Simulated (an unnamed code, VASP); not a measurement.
**HfS2 in two plane-wave programs**

Aim: how closely do two programs agree when they are given the same cell, functional and k mesh? The cell comes out of the VASP series on this material, whose earlier steps may have relaxed, scaled or displaced it; both programs get it as it stands.

Method: plane waves, with VASP 6.6.1 beside it; relaxation of cell and atoms at PBE, in the unnamed code.

## Step 1: The starting structure

Symmetry: P-3m1, No. 164, trigonal system. Conventional cell: a = 3.647 Å, b = 3.647 Å, c = 6.614 Å, α = 90.00°, β = 90.00°, γ = 120.00°. Nearest to Hf lie 6 S at 2.55 Å. Nearest to S lie 3 Hf at 2.55 Å. Farther neighbours and most contacts between anions are not listed.

As a file:

```xyz
3
Lattice="3.6468 0.0000 0.0000 -1.8234 3.1582 0.0000 0.0000 0.0000 6.6140" Properties=species:S:1:pos:R:3 pbc="T T T"
Hf    0.0000    0.0000    0.0000
S     1.8234    1.0527    5.1712
S     0.0000    2.1055    1.4428
```

## Step 2: VASP: relaxation of cell and atoms, PBE

The relaxed volume is the usual yardstick between codes: its relative difference is about their pressure difference at one cell divided by the bulk modulus.

Lines of VASP's logs that name or quote its potential files are left out.

The input, INCAR:

```
SYSTEM = HfS2
PREC = Accurate
ENCUT = 400
EDIFF = 1E-06
NELM = 100
ISMEAR = 0
SIGMA = 0.05
LREAL = .FALSE.
ALGO = Normal
GGA = PE
NBANDS = 17
LORBIT = 11
LWAVE = .FALSE.
LCHARG = .FALSE.
KPAR = 2
IBRION = 2
NSW = 60
ISIF = 3
EDIFFG = -0.01
```

The input, POSCAR:

```
HfS2
1.0
    3.6468124521      0.0000000000      0.0000000000
   -1.8234062261      3.1582322264      0.0000000000
    0.0000000000      0.0000000000      6.6140499468
Hf S
1 2
Direct
    0.0000000000      0.0000000000      0.0000000000
    0.6666666700      0.3333333300      0.7818515312
    0.3333333300      0.6666666700      0.2181484688
```

The input, KPOINTS:

```
Automatic mesh
0
Gamma
6 6 3
0 0 0
```

Potentials, in the order of the species: Hf_pv and S (PBE family, release 64).

On the command line:

```console
$ mpirun -np 2 vasp_std
```

Numbers of over 12 decimals in the logs are rounded to 6 here.

Log:

```text
[banner, memory and clock lines left out]
running    2 mpi-ranks, on    1 nodes
 distrk:  each k-point on    1 cores,    2 groups
 distr:  one band on    1 cores,    1 groups

 POSCAR found type information on POSCAR HfS
 POSCAR found :  2 types and       3 ions
 LDA part: xc-table for (Slater+PW92), standard interpolation
 POSCAR, INCAR and KPOINTS ok, starting setup
 FFT: planning ... GRIDC
 FFT: planning ... GRID_SOFT
 FFT: planning ... GRID
 WAVECAR not read
 entering main loop
       N       E                     dE             d eps       ncg     rms          rms(c)
DAV:   1     0.826732985917E+02    0.82673E+02   -0.94916E+03   594   0.915E+02
DAV:   2    -0.196411390623E+02   -0.10231E+03   -0.99254E+02   785   0.217E+02
DAV:   3    -0.247280703517E+02   -0.50869E+01   -0.50737E+01   759   0.437E+01
DAV:   4    -0.247999523813E+02   -0.71882E-01   -0.71817E-01   859   0.601E+00
DAV:   5    -0.248016442543E+02   -0.16919E-02   -0.16912E-02   800   0.840E-01    0.483E+01
DAV:   6    -0.230188212039E+02    0.17828E+01   -0.48854E+00   680   0.107E+01    0.363E+01
DAV:   7    -0.229855810319E+02    0.33240E-01   -0.17775E+00   745   0.766E+00    0.345E+00
DAV:   8    -0.229195161968E+02    0.66065E-01   -0.30895E-01   664   0.312E+00    0.179E+00
DAV:   9    -0.229167937566E+02    0.27224E-02   -0.28315E-02   803   0.103E+00    0.808E-01
DAV:  10    -0.229169498003E+02   -0.15604E-03   -0.32946E-03   725   0.301E-01    0.320E-01
DAV:  11    -0.229170330910E+02   -0.83291E-04   -0.14017E-04   777   0.831E-02    0.148E-01
DAV:  12    -0.229170418735E+02   -0.87825E-05   -0.35095E-05   712   0.332E-02    0.350E-02
DAV:  13    -0.229170465448E+02   -0.46713E-05   -0.10263E-05   669   0.183E-02    0.133E-02
DAV:  14    -0.229170470457E+02   -0.50086E-06   -0.10617E-06   640   0.690E-03
   1 F= -.22917047E+02 E0= -.22917047E+02  d E =-.229170E+02
 curvature:   0.00 expect dE= 0.000E+00 dE for cont linesearch  0.000E+00
 trial: gam= 0.00000 g(F)=  0.118E-04 g(S)=  0.643E-06 ort = 0.000E+00 (trialstep = 0.100E+01)
 search vector abs. value=  0.125E-04
 bond charge predicted
       N       E                     dE             d eps       ncg     rms          rms(c)
DAV:   1    -0.229170549605E+02   -0.84157E-05   -0.59523E-04   611   0.125E-01    0.191E-02
DAV:   2    -0.229170570425E+02   -0.20820E-05   -0.30014E-05   795   0.300E-02    0.174E-02
DAV:   3    -0.229170568967E+02    0.14585E-06   -0.35549E-07   359   0.437E-03
   2 F= -.22917057E+02 E0= -.22917057E+02  d E =-.985103E-05
 trial-energy change:   -0.000010  1 .order   -0.000010   -0.000012   -0.000007
 step:   2.2732(harm=  2.2732)  dis= 0.00121  next Energy=   -22.917061 (dE=-0.142E-04)
 reached required accuracy - stopping structural energy minimisation
```

Parts of OUTCAR (step 2):

```text
ion  position               nearest neighbor table
   1  0.000  0.000  0.000-   2 2.55   3 2.55   2 2.55   3 2.55   2 2.55   3 2.55
   2  0.667  0.333  0.782-   1 2.55   1 2.55   1 2.55
   3  0.333  0.667  0.218-   1 2.55   1 2.55   1 2.55

  LATTYP: Found a hexagonal cell.
 ALAT       =     3.6468124521
 C/A-ratio  =     1.8136523426

 Subroutine GETGRP returns: Found 12 space group operations
 (whereof 12 operations were pure point group operations)

The static configuration has the point symmetry D_3d.

 Found     17 irreducible k-points:

   k-points           NKPTS =     17   k-points in BZ     NKDIM =     17   number of bands    NBANDS=     17

   dimension x,y,z NGX =    24 NGY =   24 NGZ =   48
   dimension x,y,z NGXF=    48 NGYF=   48 NGZF=   96

   ENCUT  =  400.0 eV  29.40 Ry    5.42 a.u.   5.95  5.95 10.79*2*pi/ulx,y,z

   NELECT =      22.0000    total number of electrons

 k-points in reciprocal lattice and weights: Automatic mesh
   0.00000000  0.00000000  0.00000000       0.009
   0.16666667  0.00000000  0.00000000       0.056
   0.33333333 -0.00000000  0.00000000       0.056
   0.50000000  0.00000000  0.00000000       0.028
   0.16666667  0.16666667  0.00000000       0.056
   0.33333333  0.16666667  0.00000000       0.111
   0.33333333  0.33333333  0.00000000       0.019
   0.00000000  0.00000000  0.33333333       0.019
   0.16666667  0.00000000  0.33333333       0.056
[...]
-0.16666667  0.50000000  0.33333333       0.111
   0.33333333  0.33333333  0.33333333       0.037

 average (electrostatic) potential at core
       1 -40.4804       2 -88.3122       3 -88.3122

 E-fermi :   2.3377

 k-point     1 :       0.0000    0.0000    0.0000
  band No.  band energies     occupation
    ...
      7      -0.5988      2.00000
      8      -0.5988      2.00000
      9       1.6337      2.00000
     10       2.0105      2.00000
     11       2.0105      2.00000
     12       4.0859      0.00000
     13       4.0859      0.00000
     14       4.7227      0.00000
     15       7.3367      0.00000
     16       7.6875      0.00000
    ...

 k-point     2 :       0.1667    0.0000    0.0000
  band No.  band energies     occupation
    ...
      7      -0.9912      2.00000
      8      -0.4521      2.00000
      9       0.5020      2.00000
     10       1.4358      2.00000
     11       1.8285      2.00000
     12       3.9803      0.00000
     13       4.8366      0.00000
     14       5.1933      0.00000
     15       7.0971      0.00000
     16       7.6224      0.00000
    ...

 k-point     3 :       0.3333   -0.0000    0.0000
  band No.  band energies     occupation
    ...
      7      -1.0614      2.00000
      8      -0.6455      2.00000
      9      -0.3075      2.00000
     10       0.9541      2.00000
     11       1.1729      2.00000
     12       3.5369      0.00000
     13       5.7151      0.00000
     14       5.9521      0.00000
     15       7.8973      0.00000
     16       8.0003      0.00000
    ...

  Total        0.0153183      0.0153183      0.0178275     -0.0000000      0.0000000     -0.0000000
  in kB        0.3221508      0.3221508      0.3749222     -0.0000000      0.0000000     -0.0000000
  external PRESSURE =       0.3397413 kB  Pullay stress =       0.0000000 kB

  energy-cutoff  :      400.00
  volume of cell :       76.18
      direct lattice vectors                 reciprocal lattice vectors
     3.647046936 -0.000000000  0.000000000     0.274194442  0.158306235  0.000000000
    -1.823523468  3.158435295 -0.000000000     0.000000000  0.316612470  0.000000000
    -0.000000000  0.000000000  6.613749116    -0.000000000 -0.000000000  0.151200171

 POSITION                                       TOTAL-FORCE (eV/Angst)
 -----------------------------------------------------------------------------------
      3.64705     -0.00000      0.00000        -0.000000      0.000000      0.000000
      1.82352      1.05281      5.17150        -0.000000      0.000000      0.005451
     -0.00000      2.10562      1.44225         0.000000     -0.000000     -0.005451
 -----------------------------------------------------------------------------------
    total drift:                                0.000000     -0.000000     -0.000000

  FREE ENERGIE OF THE ION-ELECTRON SYSTEM (eV)
  ---------------------------------------------------
  free  energy   TOTEN  =       -22.9170568967 eV

  energy  without entropy=      -22.9170568967  energy(sigma->0) =      -22.91705690

 reached required accuracy - stopping structural energy minimisation

 total charge
# of ion       s       p       d       tot
------------------------------------------
    1        0.309   6.516   1.415   8.240
    2        1.340   2.428   0.000   3.768
    3        1.340   2.428   0.000   3.768
--------------------------------------------------
tot          2.990  11.372   1.415  15.776

[... 3 further parts left out ...]
```

The bonds form layers, held to each other by dispersion, which PBE lacks, so the spacing between them is unreliable. Harder data sets than Hf_pv exist (the GW ones), and pressures, volumes and forces can shift noticeably with them.

## Step 3: unnamed code: relaxation of cell and atoms, PBE

The unnamed code runs on its default PAW (the set named soft_2) files.

The same cell, functional, mesh and smearing now go to the unnamed code, which takes its cutoff from its data sets.

The input, input.yaml:

```yaml
crystal:
  lattice:
    - [3.6468124521, 0.0, 0.0]
    - [-1.8234062261, 3.1582322264, 0.0]
    - [0.0, 0.0, 6.6140499468]
  atoms:
    - { symbol: Hf, position: [0.0, 0.0, 0.0] }
    - { symbol: S, position: [0.66666667, 0.33333333, 0.7818515312] }
    - { symbol: S, position: [0.33333333, 0.66666667, 0.2181484688] }
hamiltonian:
  xc: pbe
  pseudopotentials: { kind: paw }
kpoints:
  mp_grid: { grid: [6, 6, 3] }
scf:
  occupations: { method: gaussian, width: 0.05 }
relax:
  f_tol: 0.01
  max_steps: 60
  cell: { stress_tol: 0.05 }
output:
  forces: true
  stress: true
```

On the command line:

```console
$ dft run input.yaml --threads 4 --pin off --max-ram 9216MiB --backend cpu --events-out ev --progress --plain --runs-dir out
```

Log:

```text
Engine: dft, x86_64-unknown-linux-gnu
Pseudopotentials: kind: paw
Pseudopotential: Hf, paw, valence charge 26, recommended cutoff 420 eV (normal), Hf.paw
Pseudopotential: S, paw, valence charge 6, recommended cutoff 420 eV (normal), S.paw
Functional definition: PBE
  parameter kappa = 0.804
  parameter beta = 0.066725
  exchange = pbe_x(kappa = kappa, mu = beta*pi^2/3)
  correlation = pbe_c(beta = beta)
Crystal: 3 atoms, lattice volume = 76.177 Å³
Basis set: ecut = 420 eV, 1487 PW (Γ), exchange–correlation on 50×50×90 points (8 copies of the dense FFT grid, shifted against one another)
Bands: 23, of which v1, the nominal top of the filled ones, is band 19 counted from 1 (18 counted from 0)
Symmetry: 12 space group operations
Space group: P-3m1 (ITA 164), of the structure as read, at distance tolerance 4.2e-5 Å
k-points: 17 of 108
Non-local potential: Hf, projectors of the file, l = 0: 3, l = 1: 2, l = 2: 2, l = 3: 3
Non-local potential: S, projectors of the file, l = 0: 2, l = 1: 2, l = 2: 2
PAW form: soft (Blöchl's): semilocal exchange-correlation on the pseudo side does not see the compensation charge
PAW one-centre angular grid: Hf, 590 points (default); XC on 64 Gauss nodes
PAW one-centre angular grid: S, 110 points (default); XC on 64 Gauss nodes
Initial density: superposition of atomic densities (neutral atoms: chi_scale 0, normalization atom), corrected by the library's trained network
Initial wavefunctions: pseudopotential atomic-orbital guess
Functional: x = pbe(κ = 0.804, μ = 0.219515), c = pbe(β = 0.066725)
SCF iter   1: F=—  HF=-17530.201818 eV  |F-HF|=—  |Δ(HF+E_count)|=         —  Δρ=1.39e-3  dr2=2.19e-3  ethr=1.77e-3  ⟨swp⟩=5.9  Hψ=1676  notcnv=0
preconditioner: auto → Resta (q_TF=auto, 2.430 Å⁻¹)  ε∞=5.0  [insulator: Δε(μ)=1.266 eV  Ē_g=11.697 eV  σ=0.050 eV  W_gap=1.00  n_scr=22 (ndim 8)  ℏωp=23.3 eV  f_vac=0.192  D(μ)=0.00/eV (n_scr^D=0)  ε∞_Penn≈5.0]
SCF iter   2: F=—  HF=-17530.200916 eV  |F-HF|=—  |Δ(HF+E_count)|=   9.03e-4  Δρ=8.33e-4  dr2=4.31e-4  ethr=5.77e-6  ⟨swp⟩=2.2  Hψ=849  notcnv=0
SCF iter   3: F=—  HF=-17530.201178 eV  |F-HF|=—  |Δ(HF+E_count)|=   2.62e-4  Δρ=2.54e-4  dr2=1.23e-4  ethr=1.13e-6  ⟨swp⟩=3.0  Hψ=686  notcnv=0
SCF iter   4: F=—  HF=-17530.201212 eV  |F-HF|=—  |Δ(HF+E_count)|=   3.45e-5  Δρ=7.99e-5  dr2=9.85e-6  ethr=3.23e-7  ⟨swp⟩=2.0  Hψ=641  notcnv=0
SCF iter   5: F=—  HF=-17530.201253 eV  |F-HF|=—  |Δ(HF+E_count)|=   4.07e-5  Δρ=6.99e-5  dr2=5.81e-6  ethr=2.59e-8  ⟨swp⟩=2.0  Hψ=680  notcnv=0
SCF iter   6: F=—  HF=-17530.201261 eV  |F-HF|=—  |Δ(HF+E_count)|=   7.60e-6  Δρ=1.68e-5  dr2=4.22e-7  ethr=1.53e-8  ⟨swp⟩=2.6  Hψ=654  notcnv=0
SCF iter   7: F=-17530.201261 eV  HF=-17530.201261 eV  |F-HF|=9.44e-9  |Δ(HF+E_count)|=   2.08e-7  Δρ=7.20e-6  dr2=7.55e-8  ethr=2.63e-10  ⟨swp⟩=4.9  Hψ=1482  notcnv=0
SCF 1 converged in 7 iterations: F = -17530.201261 eV  dr2 = 7.55e-8
  greatest PAW one-centre occupation: 0.999 electrons in one spin orbital (limit 2), on the Hf atom at site 0 (counted from 0), in its partial waves of l = 0
relax step   1: F+E_penalty+E_count = -17530.20126084 eV  Δ(F+E_penalty+E_count) = +0.000e0 eV  max|allowed force component| = 5.591e-2 eV/Å  Δτ_max = 0.0000 Å  P = +0.522 GPa  Ω = 76.177 Å³  (7 SCF iters, dr2 threshold 1.00e-7 eV, accepted)
[... from here on, the SCF cycles and remarks between the steps are left out ...]
relax step   2: F+E_penalty+E_count = -17530.20172561 eV  Δ(F+E_penalty+E_count) = -4.648e-4 eV  max|allowed force component| = 3.516e-2 eV/Å  Δτ_max = 0.0030 Å  P = -0.268 GPa  Ω = 77.020 Å³  energy of the carried Pulay correction = -1.041e-4 eV  (6 SCF iters, dr2 threshold 3.00e-7 eV, accepted)
relax step   3: F+E_penalty+E_count = -17530.20207931 eV  Δ(F+E_penalty+E_count) = -3.537e-4 eV  max|allowed force component| = 3.973e-3 eV/Å  Δτ_max = 0.0024 Å  P = +0.001 GPa  Ω = 76.911 Å³  energy of the carried Pulay correction = -9.057e-5 eV  (5 SCF iters, dr2 threshold 2.96e-7 eV, accepted)
relax step   4: F+E_penalty+E_count = -17530.20218228 eV  Δ(F+E_penalty+E_count) = -1.030e-4 eV  max|allowed force component| = 3.956e-3 eV/Å  Δτ_max = 0.0045 Å  P = +0.061 GPa  Ω = 77.097 Å³  energy of the carried Pulay correction = -1.135e-4 eV  (6 SCF iters, dr2 threshold 1.14e-8 eV, accepted)
relax step   5: F+E_penalty+E_count = -17530.20239141 eV  Δ(F+E_penalty+E_count) = -2.091e-4 eV  max|allowed force component| = 3.355e-3 eV/Å  Δτ_max = 0.0138 Å  P = +0.005 GPa  Ω = 77.895 Å³  energy of the carried Pulay correction = -2.108e-4 eV  (7 SCF iters, dr2 threshold 2.68e-8 eV, accepted)
relax step   6: F+E_penalty+E_count = -17530.20243086 eV  Δ(F+E_penalty+E_count) = -3.945e-5 eV  max|allowed force component| = 8.076e-3 eV/Å  Δτ_max = 0.0199 Å  P = +0.026 GPa  Ω = 78.964 Å³  energy of the carried Pulay correction = -3.396e-4 eV  (9 SCF iters, accepted)
relax step   7: F+E_penalty+E_count = -17530.20241629 eV  Δ(F+E_penalty+E_count) = +1.457e-5 eV  max|allowed force component| = 2.512e-3 eV/Å  Δτ_max = 0.0034 Å  P = -0.000 GPa  Ω = 79.194 Å³  energy of the carried Pulay correction = -3.672e-4 eV  (7 SCF iters, dr2 threshold 7.74e-9 eV, accepted)
relax step   8: F+E_penalty+E_count = -17530.20281664 eV  Δ(F+E_penalty+E_count) = -4.003e-4 eV  max|allowed force component| = 2.700e-3 eV/Å  Δτ_max = 0.0000 Å  P = +0.001 GPa  Ω = 79.194 Å³  stress off target by 9.60e-3 GPa  SCF on the basis re-selected at this cell (its energy is not comparable with the rows above)  (6 SCF iters)
basis re-selected at this cell: Δ(F+E_penalty+E_count) = -4.003e-4 eV, ΔP = +0.002 GPa vs the last step (what re-selecting the basis moved, of the pressure what is left beyond the Pulay correction that the steps carried, after the strain that the cell walked since its last selection, with what the two solves' SCF thresholds leave and, on support functions, any second-order correction that the steps lacked; it is no measure of the basis error at this ecutwfc). The dense FFT grid was sized anew with the basis: this SCF ran on 25×25×48 points, the steps before it on 25×25×45, so part of this shift can come from that change (see relax.cell in the input reference). [rest of the remark cut]
SCF converged after 6 iterations
Free energy (F): -17530.202817 eV
Harris-Foulkes:  -17530.202817 eV  (|F-HF|=0.00e0)
Internal energy: -17530.202817 eV  (E = F + TS)
E sigma→0 (E₀):  -17530.202817 eV
Fermi energy:    7.203889 eV
--- Per-component energies (eV) ---
  E_band       = -299.103904
  E_kinetic    = 632.993262
  E_local      = -9577.668420  (includes V_loc(G=0)·N_el)
  E_nonlocal   = -1187.025772
  E_hartree    = 4428.486364
  E_xc         = -493.561583
  E_vxc        = -440.038178  (∫ρ·V_xc dr)
  E_paw        = -8127.172544  (= ΣΔE_a)
  E_vpaw       = 1415.662654  (= ΣTr[D̂ρ^β])
  E_aug_tail   = 0.000002  (compensation charges beyond the density's cutoff)
  E_ewald      = -3206.254125
  E_smearing   = -0.000000  (= −TS)
  E_closure    = 0.000000  (closes the sum)
  Σ components = -17530.202817   (vs F -17530.202817, Δ=0.00e0)
--- Forces (eV/Å), atoms counted from 1 ---
  atom   1  Hf     0.00000000     0.00000000     0.00000000
  atom   2  S     -0.00000000     0.00000000     0.00270017
  atom   3  S      0.00000000    -0.00000000    -0.00270017
  max |Σ_I F_I| component: 2.59e-31 eV/Å
--- Stress (GPa, compression-positive) ---
        0.006791       0.000000      -0.000000
        0.000000       0.006791       0.000000
       -0.000000       0.000000      -0.009604
  P = ⅓ Tr σ = 0.0013 GPa (0.013 kbar)
--- Relaxed structure (7 steps of the walk, 7 accepted, 1 SCFs on fresh bases) ---
  F+E_penalty+E_count = -17530.20281664 eV   max|allowed force component| = 2.700e-3 eV/Å   (the final SCF, on the basis selected at the relaxed cell)
  cell:  # Å, volume = 79.1943 Å³
    - [3.655125, 2.8933274047492462e-11, 0]
    - [-1.827563, 3.165431, 0]
    - [0, 0, 6.844771]
  atoms:
    - { symbol: Hf, position: [0, 0, 0] }
    - { symbol: S, position: [0.666667, 0.333333, 0.788960] }
    - { symbol: S, position: [0.333333, 0.666667, 0.211040] }
```

It took 4.9 s on 4 threads of Intel Xeon Platinum 8488C (Sapphire Rapids), shared host; peak memory 0.45 GiB.

## Step 4: Differences

Known differences besides the PAW data sets themselves: both relaxations stop at a tolerance, which leaves soft axes loose, and VASP keeps its plane-wave basis; the data sets hold 38 valence electrons in the unnamed code (default PAW (the set named soft_2) files) and 22 in VASP; the cutoff is 420 eV in the unnamed code and 400 eV in VASP; VASP leaves aspherical gradient terms in its spheres out (LASPH is not set), the unnamed code keeps them; the unnamed code adds a Pulay correction to the stress that steers its cell, VASP none. Total energies have different zeros and are not compared.

The two programs side by side:

```csv
quantity,unnamed code,VASP,difference
volume (Å³),79.19,76.18,+3.95 %
"edge a after relaxation, in the typed setting (Å)",3.655,3.647,+0.22 %
"edge c after relaxation, in the typed setting (Å)",6.845,6.614,+3.49 %
```

The walks stopped with 0.00 GPa left in the unnamed code and 0.03 GPa in VASP; each walk ends within a tolerance, so the volume difference is uncertain by about these residues over the bulk modulus, most in soft cells.

A further unnamed-code single point at VASP's end cell gives 0.54 GPa where VASP has 0.03 GPa.

## Step 5: Results

```json
{"difference in volume (relaxation of cell and atoms, PBE)": "4.0 %"}
```

What this shows: The difference in volume is 4.0 % (relaxation of cell and atoms, PBE), beyond the 1.2 % picked in this series as the mark of a large difference, as far as the stopping tolerances let one tell. A pressure difference of 0.51 GPa at VASP's end cell goes with 4.0 % of volume, which implies a bulk modulus near 14 GPa: the cell is soft, so a small pressure moves it far. How closely two codes agree says nothing of how well the functional describes the real material.

[Lines on the potential files, build, host, timing and source positions are cut from VASP's logs without a mark.]

[Logs are printed without paths, hosts, clocks, repeated set-up lines and the standing remarks that a program may print on its own settings, such as how far it seeks lower states.]

[Hosts, paths, dates, database ids (printed as entryN), source tags and the programs' standing remarks are cut or masked in the printed files.]
